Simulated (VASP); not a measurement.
# AlAs: NMR shieldings

Aim: NMR shielding tensors and field gradients of AlAs. The cell is of the zinc-blende type, one of the forms listed for this formula, which need not be the common one. The start is a cell from a database of measured crystal structures.

Main program and level: VASP 6.6.1; LDA; plane waves and PAW (As, Al), in the first sound run; inputs show where later runs differ.

### 1. The structure

Symmetry: F-43m, No. 216, cubic system. The conventional cell has a = 5.661 Å, b = 5.661 Å, c = 5.661 Å, α = 90.00°, β = 90.00°, γ = 90.00°. Nearest to As lie 4 Al at 2.45 Å. Nearest to Al lie 4 As at 2.45 Å. Farther neighbours are not listed.

As a file:

```
As Al
1.0
     0.00000    2.83040    2.83040
     2.83040    0.00000    2.83040
     2.83040    2.83040    0.00000
As Al
1 1
Direct
  0.75000 0.75000 0.75000
  0.00000 0.00000 0.00000
```

### 2. Ground state

A ground-state run shows first whether the cell has a gap, which the next steps need; its size sets how fine their mesh has to be.

The input, INCAR:

```
SYSTEM = AlAs
PREC = Accurate
ENCUT = 400
EDIFF = 1E-07
NELM = 100
ISMEAR = 0
SIGMA = 0.01
LREAL = .FALSE.
ALGO = Normal
GGA = CA
NBANDS = 10
LORBIT = 11
LWAVE = .FALSE.
LCHARG = .FALSE.
KPAR = 2
```

The input, POSCAR:

```
AlAs
1.0
    0.0000000000      2.8304000000      2.8304000000
    2.8304000000      0.0000000000      2.8304000000
    2.8304000000      2.8304000000      0.0000000000
As Al
1 1
Direct
    0.7500000000      0.7500000000      0.7500000000
    0.0000000000      0.0000000000      0.0000000000
```

The input, KPOINTS:

```
Automatic mesh
0
Gamma
7 7 7
0 0 0
```

Potentials, in the order of the species: As and Al (PBE family, release 64).

Run with:

```sh
$ mpirun -np 2 vasp_std
```

The log of the run:

```text
[banner, memory and clock lines left out]
running    2 mpi-ranks, on    1 nodes
 distrk:  each k-point on    1 cores,    2 groups
 distr:  one band on    1 cores,    1 groups

 POSCAR found type information on POSCAR AsAl
 POSCAR found :  2 types and       2 ions
|                                                                             |
|               ----> ADVICE to this user running VASP <----                  |
|                                                                             |
|     You enforced a specific xc type in the INCAR file but a different       |
|     [... a line on the potential file left out ...]
|     I HOPE YOU KNOW WHAT YOU ARE DOING!                                     |
|                                                                             |

 LDA part: xc-table for (Slater(with rela. corr.)+CA(PZ))
 , standard interpolation
 POSCAR, INCAR and KPOINTS ok, starting setup
 FFT: planning ... GRIDC
 FFT: planning ... GRID_SOFT
 FFT: planning ... GRID
 WAVECAR not read
 entering main loop
       N       E                     dE             d eps       ncg     rms          rms(c)
DAV:   1     0.920886485328E+01    0.92089E+01   -0.25625E+03   416   0.473E+02
DAV:   2    -0.101363687412E+02   -0.19345E+02   -0.17957E+02   574   0.833E+01
DAV:   3    -0.108331520144E+02   -0.69678E+00   -0.69605E+00   470   0.155E+01
DAV:   4    -0.108379006766E+02   -0.47487E-02   -0.47484E-02   484   0.157E+00
DAV:   5    -0.108379728644E+02   -0.72188E-04   -0.72187E-04   472   0.184E-01    0.316E+00
DAV:   6    -0.105671604700E+02    0.27081E+00   -0.45964E-01   446   0.261E+00    0.178E+00
DAV:   7    -0.105087432609E+02    0.58417E-01   -0.19849E-01   470   0.182E+00    0.659E-01
DAV:   8    -0.105051867893E+02    0.35565E-02   -0.13535E-02   424   0.573E-01    0.801E-02
DAV:   9    -0.105051485044E+02    0.38285E-04   -0.72257E-04   444   0.146E-01    0.396E-02
DAV:  10    -0.105051613805E+02   -0.12876E-04   -0.33818E-05   446   0.326E-02    0.103E-02
DAV:  11    -0.105051626519E+02   -0.12714E-05   -0.30571E-06   494   0.947E-03    0.574E-03
DAV:  12    -0.105051623340E+02    0.31789E-06   -0.14140E-06   428   0.485E-03    0.987E-04
DAV:  13    -0.105051623381E+02   -0.40849E-08   -0.40155E-08   232   0.137E-03
   1 F= -.10505162E+02 E0= -.10505162E+02  d E =-.126666E-45
```

It took 2 s on 2 MPI ranks of AMD EPYC 9R45, shared host; peak memory 0.21 GiB; 3.2 s of CPU time.

Lines that name or quote the potential files are left out of all logs, and their timing lines are given in words.

From OUTCAR (step 2):

```text
ion  position               nearest neighbor table
   1  0.750  0.750  0.750-   2 2.45   2 2.45   2 2.45   2 2.45
   2  0.000  0.000  0.000-   1 2.45   1 2.45   1 2.45   1 2.45

  LATTYP: Found a face centered cubic cell.
 ALAT       =     5.6608000000

 Subroutine GETGRP returns: Found 24 space group operations
 (whereof 24 operations were pure point group operations)

The static configuration has the point symmetry T_d .

 Found     20 irreducible k-points:

   k-points           NKPTS =     20   k-points in BZ     NKDIM =     20   number of bands    NBANDS=     10

   dimension x,y,z NGX =    28 NGY =   28 NGZ =   28
   dimension x,y,z NGXF=    56 NGYF=   56 NGZF=   56

   ENCUT  =  400.0 eV  29.40 Ry    5.42 a.u.   6.53  6.53  6.53*2*pi/ulx,y,z

   NELECT =       8.0000    total number of electrons

 k-points in reciprocal lattice and weights: Automatic mesh
   0.00000000  0.00000000  0.00000000       0.003
   0.14285714  0.00000000  0.00000000       0.023
   0.28571429  0.00000000  0.00000000       0.023
   0.42857143  0.00000000  0.00000000       0.023
   0.14285714  0.14285714  0.00000000       0.017
   0.28571429  0.14285714  0.00000000       0.070
   0.42857143  0.14285714  0.00000000       0.070
  -0.42857143  0.14285714  0.00000000       0.070
  -0.28571429  0.14285714  0.00000000       0.070
[...]
-0.42857143  0.42857143  0.14285714       0.070
  -0.28571429  0.42857143  0.14285714       0.070

 average (electrostatic) potential at core
       1 -49.3121       2 -75.7068

 E-fermi :   3.7683

 k-point     1 :       0.0000    0.0000    0.0000
  band No.  band energies     occupation
      1      -8.2275      2.00000
      2       3.6704      2.00000
      3       3.6704      2.00000
      4       3.6704      2.00000
      5       5.5672      0.00000
      6       7.9170      0.00000
      7       7.9170      0.00000
      8       7.9170      0.00000
      9      12.2977      0.00000
    ...

 k-point     2 :       0.1429    0.0000    0.0000
  band No.  band energies     occupation
      1      -8.0289      2.00000
      2       1.9262      2.00000
      3       3.4661      2.00000
      4       3.4661      2.00000
      5       6.3810      0.00000
      6       8.2660      0.00000
      7       8.2660      0.00000
      8       8.4795      0.00000
      9      11.9844      0.00000
    ...

 k-point     3 :       0.2857    0.0000    0.0000
  band No.  band energies     occupation
      1      -7.4951      2.00000
      2      -0.2536      2.00000
      3       3.1041      2.00000
      4       3.1041      2.00000
      5       6.0631      0.00000
      6       8.5400      0.00000
      7       8.5400      0.00000
      8      10.5184      0.00000
      9      12.1983      0.00000
    ...

  Total       -0.1771316     -0.1771316     -0.1771316     -0.0000000      0.0000000     -0.0000000
  in kB       -6.2579668     -6.2579668     -6.2579668     -0.0000000      0.0000000     -0.0000000
  external PRESSURE =      -6.2579668 kB  Pullay stress =       0.0000000 kB

  energy-cutoff  :      400.00
  volume of cell :       45.35
      direct lattice vectors                 reciprocal lattice vectors
     0.000000000  2.830400000  2.830400000    -0.176653477  0.176653477  0.176653477
     2.830400000  0.000000000  2.830400000     0.176653477 -0.176653477  0.176653477
     2.830400000  2.830400000  0.000000000     0.176653477  0.176653477 -0.176653477

 POSITION                                       TOTAL-FORCE (eV/Angst)
 -----------------------------------------------------------------------------------
      4.24560      4.24560      4.24560         0.000000      0.000000      0.000000
      0.00000      0.00000      0.00000        -0.000000     -0.000000     -0.000000
 -----------------------------------------------------------------------------------
    total drift:                               -0.000000     -0.000000     -0.000000

  FREE ENERGIE OF THE ION-ELECTRON SYSTEM (eV)
  ---------------------------------------------------
  free  energy   TOTEN  =       -10.5051623381 eV

  energy  without entropy=      -10.5051623381  energy(sigma->0) =      -10.50516234

 total charge
# of ion       s       p       d       tot
------------------------------------------
    1        1.204   1.688   0.024   2.917
    2        0.399   0.369   0.000   0.768
--------------------------------------------------
tot          1.603   2.058   0.024   3.685

[... 3 further parts left out ...]
```

The gap is read on the k-mesh alone, so it is an upper bound where the band edges lie off the mesh. The PAW data sets were made with PBE, though LDA sets exist; this is a small mismatch.

Numbers from this step:

```
free energy (TOTEN)            : -10.51 eV
Fermi energy                   : 3.768 eV
pressure                       : -0.6258 GPa
gap on the k-mesh              : 1.443 eV
least direct gap on the k-mesh : 1.897 eV
```

The cell has a gap of 1.44 eV on this mesh. Spin-orbit coupling is left out, which can shift or reorder these edges.

(Part 1 of 2 ends here.)

[Lines on the potential files, build, host, timing and source positions are cut from VASP's logs without a mark.]

[Logs are printed without paths, hosts, clocks, repeated set-up lines and the standing remarks that a program may print on its own settings, such as how far it seeks lower states.]

[Hosts, paths, dates, database ids (printed as entryN), source tags and the programs' standing remarks are cut or masked in the printed files.]
